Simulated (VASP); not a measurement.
# SrCa3 (P1) in VASP: single point with PBEsol

Aim: the single point of SrCa3 with PBEsol.

Program: VASP 6.6.1. These are calculated values, not measurements. Logs are shortened: lines on timing, memory, paths and dates and some standing lists are left out, and cuts for length are marked.

## Step 1: The cell of the first run

The typed cell holds 4 atoms: a = 5.717 Å, b = 5.717 Å, c = 5.717 Å, α = 90.00°, β = 90.00°, γ = 90.00°.

## Step 2: Single point, PBEsol (one atom moved)

Contents of INCAR:

```
ALGO = Normal ; EDIFF = 1E-6
ENCUT = 520 ; GGA = PS
ISIF = 2 ; ISMEAR = 0
LASPH = T ; LCHARG = F
LREAL = F ; LWAVE = F
NBANDS = 28 ; NELM = 100
PREC = Accurate ; SIGMA = 0.1
```

Contents of KPOINTS:

```
k-points
0
Gamma
  6 6 6
```

Contents of POSCAR:

```
SrCa3
1.0
    5.7167657667      0.0000000000      0.0000000000
    0.0000000000      5.7167657667      0.0000000000
    0.0000000000      0.0000000000      5.7167657667
Sr Ca
1 3
Direct
    0.0000000000      0.0000000000      0.0000000000
   -0.0229307978      0.5258537792      0.5188358251
    0.5000000000      0.0000000000      0.5000000000
    0.5000000000      0.5000000000      0.0000000000
```

Potentials or basis: VASP PAW PBE potentials, release 64 (Sr_sv, Ca_sv).

Launch:

```console
cat potpaw_PBE.64/Sr_sv/POTCAR potpaw_PBE.64/Ca_sv/POTCAR > POTCAR
mpirun -np 1 vasp_std > vasp.out
```

OUTCAR:

```text
EDIFF = 1E-6
   ENCUT = 520
   GGA = PS
   ISIF = 2
   ISMEAR = 0
   LASPH = T
   LREAL = F
   NELM = 100
   PREC = Accurate

 ion  position               nearest neighbor table
   1  0.000  0.000  0.000-   2 3.86   2 4.02   3 4.04   4 4.04   3 4.04   4 4.04   3 4.04   4 4.04
                             3 4.04   4 4.04   2 4.08
   2  0.977  0.526  0.519-   1 3.86   1 4.02   1 4.08
   3  0.500  0.000  0.500-   1 4.04   1 4.04   1 4.04   1 4.04
   4  0.500  0.500  0.000-   1 4.04   1 4.04   1 4.04   1 4.04

  LATTYP: Found a simple cubic cell.
 ALAT       =     5.7167657667

  Lattice vectors:

 A1 = (   5.7167657667,   0.0000000000,   0.0000000000)
 A2 = (   0.0000000000,   5.7167657667,   0.0000000000)
 A3 = (   0.0000000000,   0.0000000000,   5.7167657667)

Analysis of symmetry for initial positions (statically):
=====================================================================
 Subroutine PRICEL returns:
 Original cell was already a primitive cell.

 Routine SETGRP: Setting up the symmetry group for a
 simple cubic supercell.

 Subroutine GETGRP returns: Found  1 space group operations
 (whereof  1 operations were pure point group operations)
 out of a pool of 48 trial point group operations.

The static configuration has the point symmetry C_1 .

Analysis of symmetry for dynamics (positions and initial velocities):
=====================================================================
 Subroutine PRICEL returns:
 Original cell was already a primitive cell.

 Routine SETGRP: Setting up the symmetry group for a
 simple cubic supercell.

 Subroutine GETGRP returns: Found  1 space group operations
 (whereof  1 operations were pure point group operations)
 out of a pool of 48 trial point group operations.

The dynamic configuration has the point symmetry C_1 .

 Subroutine INISYM returns: Found  1 space group operations
 (whereof  1 operations are pure point group operations),
 and found     1 'primitive' translations

----------------------------------------------------------------------------------------

                                     Primitive cell

  volume of cell :     186.8320

  direct lattice vectors                    reciprocal lattice vectors
     5.716765767  0.000000000  0.000000000     0.174924081  0.000000000  0.000000000
     0.000000000  5.716765767  0.000000000     0.000000000  0.174924081  0.000000000
     0.000000000  0.000000000  5.716765767     0.000000000  0.000000000  0.174924081

  length of vectors
     5.716765767  5.716765767  5.716765767     0.174924081  0.174924081  0.174924081

  position of ions in fractional coordinates (direct lattice)
     0.000000000  0.000000000  0.000000000
     0.977069202  0.525853779  0.518835825
     0.500000000  0.000000000  0.500000000
     0.500000000  0.500000000  0.000000000

  ion indices of the primitive-cell ions
   primitive index   ion index
                 1           1
                 2           2
                 3           3
                 4           4

----------------------------------------------------------------------------------------

 KPOINTS: k-points

Automatic generation of k-mesh.
 Grid dimensions read from file:
 generate k-points for:    6    6    6

 Generating k-lattice:

  Cartesian coordinates                     Fractional coordinates (reciprocal lattice)
     0.029154014  0.000000000  0.000000000     0.166666667  0.000000000  0.000000000
     0.000000000  0.029154014  0.000000000     0.000000000  0.166666667  0.000000000
     0.000000000  0.000000000  0.029154014     0.000000000  0.000000000  0.166666667

  Length of vectors
     0.029154014  0.029154014  0.029154014

  Shift w.r.t. Gamma in fractional coordinates (k-lattice)
     0.000000000  0.000000000  0.000000000

 Subroutine IBZKPT returns following result:
 ===========================================

 Found    112 irreducible k-points:

 Following reciprocal coordinates:
            Coordinates               Weight
  0.000000  0.000000  0.000000      1.000000
  0.166667  0.000000  0.000000      2.000000
  0.000000  0.166667  0.000000      2.000000
  0.000000  0.000000  0.166667      2.000000
  0.333333  0.000000  0.000000      2.000000
  0.000000  0.333333  0.000000      2.000000
[... 16 lines left out ...]
  0.000000 -0.333333  0.166667      2.000000
 -0.166667  0.000000  0.333333      2.000000
 [... further k-points ...]
   k-points           NKPTS =    112   k-points in BZ     NKDIM =    112   number of bands    NBANDS=     28
   number of dos      NEDOS =    301   number of ions     NIONS =      4
   total plane-waves  NPLWV = 110592
   dimension x,y,z NGX =    48 NGY =   48 NGZ =   48
   dimension x,y,z NGXF=    96 NGYF=   96 NGZF=   96
   ions per type =               1   3
   NGX,Y,Z   is equivalent  to a cutoff of  13.96, 13.96, 13.96 a.u.
   NGXF,Y,Z  is equivalent  to a cutoff of  27.92, 27.92, 27.92 a.u.
 SYSTEM =  unknown system
   PREC   = accura    normal or accurate (medium, high low for compatibility)
   ISTART =      0    job   : 0-new  1-cont  2-samecut
   ICHARG =      2    charge: 1-file 2-atom 10-const
   ISPIN  =      1    spin polarized calculation?
   LNONCOLLINEAR =      F non collinear calculations
   LSORBIT =      F    spin-orbit coupling
   LASPH  =      T    aspherical Exc in radial PAW
   ENCUT  =  520.0 eV  38.22 Ry    6.18 a.u.  10.63 10.63 10.63*2*pi/ulx,y,z
   NELM   =    100;   NELMIN=  2; NELMDL= -5     # of ELM steps
   EDIFF  = 0.1E-05   stopping-criterion for ELM
   LREAL  =      F    real-space projection
   EDIFFG = 0.1E-04   stopping-criterion for IOM
   NSW    =      0    number of steps for IOM
   IBRION =     -1    ionic relax: 0-MD 1-quasi-New 2-CG
   NFREE  =      0    steps in history (QN), initial steepest desc. (CG)
   ISIF   =      2    stress and relaxation
   ISYM   =      2    0-nonsym 1-usesym 2-fastsym
   POTIM  = 0.5000    time-step for ionic-motion
   TEBEG  =    0.0;   TEEND  =   0.0 temperature during run
   PSTRESS=    0.0 pullay stress
   NELECT =      40.0000    total number of electrons
   NUPDOWN=      -1.0000    fix difference up-down
   EMIN   =  10.00;   EMAX   =-10.00  energy-range for DOS
   EFERMI =   0.00;   METHOD = LEGACY
   ISMEAR =     0;   SIGMA  =   0.10  broadening in eV -4-tet -1-fermi 0-gaus
   EFERMI_NEDOS =   21; number of points for ismear=-14 and -15
   IALGO  =     38    algorithm
   IMIX   =      4    mixing-type and parameters
     AMIX     =   0.40;   BMIX     =  1.00
     AMIX_MAG =   1.60;   BMIX_MAG =  1.00
  volume/ion in A,a.u.               =      46.71       315.20
  Fermi-wavevector in a.u.,A,eV,Ry     =   0.979365  1.850731 13.050098  0.959155
  Thomas-Fermi vector in A             =   2.110212
   LORBIT       =      0    0 simple, 1 ext, 2 COOP (PROOUT), +10 PAW based schemes
   GGA     = PS    functional components
   LHFCALC =     F    Hartree Fock is set to
   AEXX    =    0.0000 exact exchange contribution
   IVDW    =     0    specifies the selected vdW correction
   LEPSILON=     F    determine dielectric tensor
   LRPA    =     F    only Hartree local field effects (RPA)
 non-spin polarized calculation
 Gauss-broadening in eV      SIGMA  =   0.10
  energy-cutoff  :      520.00
  volume of cell :      186.83
 maximum number of plane-waves:      5058
 NGX is ok and might be reduce to    48
   NGX = 21   NGY = 21   NGZ = 21

 number of electron      39.9999996 magnetization

 Free energy of the ion-electron system (eV)
  ---------------------------------------------------
  ext. energy  EPLUGINS =         0.00000000
  ---------------------------------------------------
  free energy    TOTEN  =        -8.11157106 eV

  energy without entropy =       -8.07984465  energy(sigma->0) =       -8.09570785

 E-fermi :   1.6401     XC(G=0):  -7.6098

 val. band max:        1.6273397684   @ k =   0.1667   0.3333   0.3333
 cond. band min:       1.6494330755   @ k =   0.1667   0.1667   0.5000
 fundamental gap:      0.0220933071
 Fermi energy:         1.6400794879

 k-point     1 :       0.0000    0.0000    0.0000
  band No.  band energies     occupation
      1     -40.4008      2.00000
      2     -40.3927      2.00000
      3     -40.3899      2.00000
      4     -34.5735      2.00000
      5     -21.4883      2.00000
      6     -21.4850      2.00000
[... 20 lines left out ...]
     27       3.8740      0.00000
     28       3.8865      0.00000

 k-point     2 :       0.1667    0.0000    0.0000
  band No.  band energies     occupation
      1     -40.4004      2.00000
      2     -40.3926      2.00000
      3     -40.3903      2.00000
      4     -34.5735      2.00000
      5     -21.4856      2.00000
      6     -21.4828      2.00000
[... 20 lines left out ...]
     27       3.7294      0.00000
     28       3.9335      0.00000

 k-point     3 :       0.0000    0.1667    0.0000
  band No.  band energies     occupation
      1     -40.4003      2.00000
      2     -40.3930      2.00000
      3     -40.3901      2.00000
      4     -34.5735      2.00000
      5     -21.4857      2.00000
      6     -21.4821      2.00000
[... 20 lines left out ...]
     27       3.7309      0.00000
     28       3.9416      0.00000

 k-point     4 :       0.0000    0.0000    0.1667
  band No.  band energies     occupation
      1     -40.4002      2.00000
      2     -40.3932      2.00000
      3     -40.3899      2.00000
      4     -34.5735      2.00000
      5     -21.4858      2.00000
      6     -21.4818      2.00000
[... 20 lines left out ...]
     27       3.7247      0.00000
     28       3.9329      0.00000

 k-point     5 :       0.3333    0.0000    0.0000
  band No.  band energies     occupation
      1     -40.3994      2.00000
      2     -40.3926      2.00000
      3     -40.3913      2.00000
      4     -34.5734      2.00000
      5     -21.4797      2.00000
      6     -21.4774      2.00000
[... 20 lines left out ...]
     27       3.3466      0.00000
     28       4.0599      0.00000

 k-point     6 :       0.0000    0.3333    0.0000
  band No.  band energies     occupation
      1     -40.3991      2.00000
      2     -40.3939      2.00000
      3     -40.3904      2.00000
      4     -34.5734      2.00000
      5     -21.4800      2.00000
      6     -21.4757      2.00000
[... 463 lines left out ...]
      5     -21.4793      2.00000
      6     -21.4755      2.00000
[... 20 lines left out ...]
     27       3.2616      0.00000
     28       3.9866      0.00000

 k-point    22 :       0.0000    0.1667    0.3333
  band No.  band energies     occupation
      1     -40.3985      2.00000
      2     -40.3946      2.00000
      3     -40.3903      2.00000
      4     -34.5734      2.00000
      5     -21.4815      2.00000
      6     -21.4740      2.00000
[... 20 lines left out ...]
     27       3.2586      0.00000
     28       3.9833      0.00000

 k-point    23 :       0.0000   -0.3333    0.1667
  band No.  band energies     occupation
      1     -40.3987      2.00000
      2     -40.3941      2.00000
      3     -40.3906      2.00000
      4     -34.5734      2.00000
      5     -21.4801      2.00000
      6     -21.4764      2.00000
[... 20 lines left out ...]
     27       3.2476      0.00000
     28       3.9569      0.00000

 k-point    24 :      -0.1667    0.0000    0.3333
  band No.  band energies     occupation
      1     -40.3985      2.00000
      2     -40.3945      2.00000
      3     -40.3904      2.00000
      4     -34.5734      2.00000
      5     -21.4795      2.00000
      6     -21.4741      2.00000
[... 20 lines left out ...]
     27       3.2582      0.00000
     28       3.9832      0.00000

 [... further k-points ...]
[... 5 lines left out ...]
  --------------------------------------------------------------------------------------
  -------------------------------------------------------------------------------------
  Total       -1.1424774     -1.1389039     -1.1378255     -0.0381983      0.0468258     -0.0271639
  in kB       -9.7973132     -9.7666690     -9.7574212     -0.3275692      0.4015550     -0.2329441
  external PRESSURE =      -9.7738011 kB  Pullay stress =       0.0000000 kB

 VOLUME and BASIS-vectors are now :
 -----------------------------------------------------------------------------
  energy-cutoff  :      520.00
  volume of cell :      186.83
      direct lattice vectors                 reciprocal lattice vectors
     5.716765767  0.000000000  0.000000000     0.174924081  0.000000000  0.000000000
     0.000000000  5.716765767  0.000000000     0.000000000  0.174924081  0.000000000
     0.000000000  0.000000000  5.716765767     0.000000000  0.000000000  0.174924081

 POSITION                                       TOTAL-FORCE (eV/Angst)
 -----------------------------------------------------------------------------------
      0.00000      0.00000      0.00000        -0.024974      0.141184      0.104431
      5.58568      3.00618      2.96606         0.197444     -0.278476     -0.203566
      2.85838      0.00000      2.85838        -0.087467      0.097706      0.028558
      2.85838      2.85838      0.00000        -0.085003      0.039586      0.070576
 -----------------------------------------------------------------------------------
    total drift:                               -0.000037      0.000042     -0.000111

  FREE ENERGIE OF THE ION-ELECTRON SYSTEM (eV)
  ---------------------------------------------------
  free  energy   TOTEN  =        -8.1115710598 eV

  energy  without entropy=       -8.0798446483  energy(sigma->0) =       -8.09570785
```

Wall time 4.8 min (1 thread of Intel Xeon 6975P-C (Granite Rapids), shared host); peak memory 0.68 GiB.

Results:

```
Free energy            : -8.1116 eV
Pressure               : -1.0 GPa
Largest force          : 0.397 eV/Å
Band gap on the k mesh : zero (bands 20 and 21 overlap by 0.54 eV)
```

Forces in eV/Å, atoms in the order of the input:
```
Sr  -0.025  0.141  0.104
Ca   0.197 -0.278 -0.204
Ca  -0.087  0.098  0.029
Ca  -0.085  0.040  0.071
```

Levels at points of the mesh, in eV from the Fermi level:
| k point | band 18 | band 19 | band 20 | band 21 | band 22 | band 23 |
| --- | --- | --- | --- | --- | --- | --- |
| (0.00, 0.00, 0.00) | -0.56 | -0.55 | -0.30 | 0.51 | 0.54 | 0.54 |
| (0.50, 0.00, 0.00) | -2.53 | 0.08 | 0.30 | 0.54 | 0.55 | 0.78 |
| (0.00, 0.50, 0.00) | -2.52 | 0.08 | 0.30 | 0.54 | 0.55 | 0.77 |
| (0.00, 0.00, 0.50) | -2.53 | 0.08 | 0.30 | 0.54 | 0.55 | 0.77 |
| (0.50, 0.50, 0.00) | -1.45 | -1.42 | -1.34 | 0.77 | 0.85 | 0.93 |
| (0.00, 0.50, 0.50) | -1.42 | -1.40 | -1.38 | 0.80 | 0.84 | 0.90 |
| (0.50, 0.00, 0.50) | -1.44 | -1.42 | -1.35 | 0.78 | 0.84 | 0.91 |
| (0.50, 0.50, 0.50) | -1.10 | -1.09 | -0.76 | -0.24 | -0.04 | -0.03 |

Caveat: the cell differs from its parent crystal (one atom moved); the PAW data sets were made with another functional, which shifts forces and pressure a little.

The gap in the log of VASP goes by the Fermi energy; the results here count the filled bands.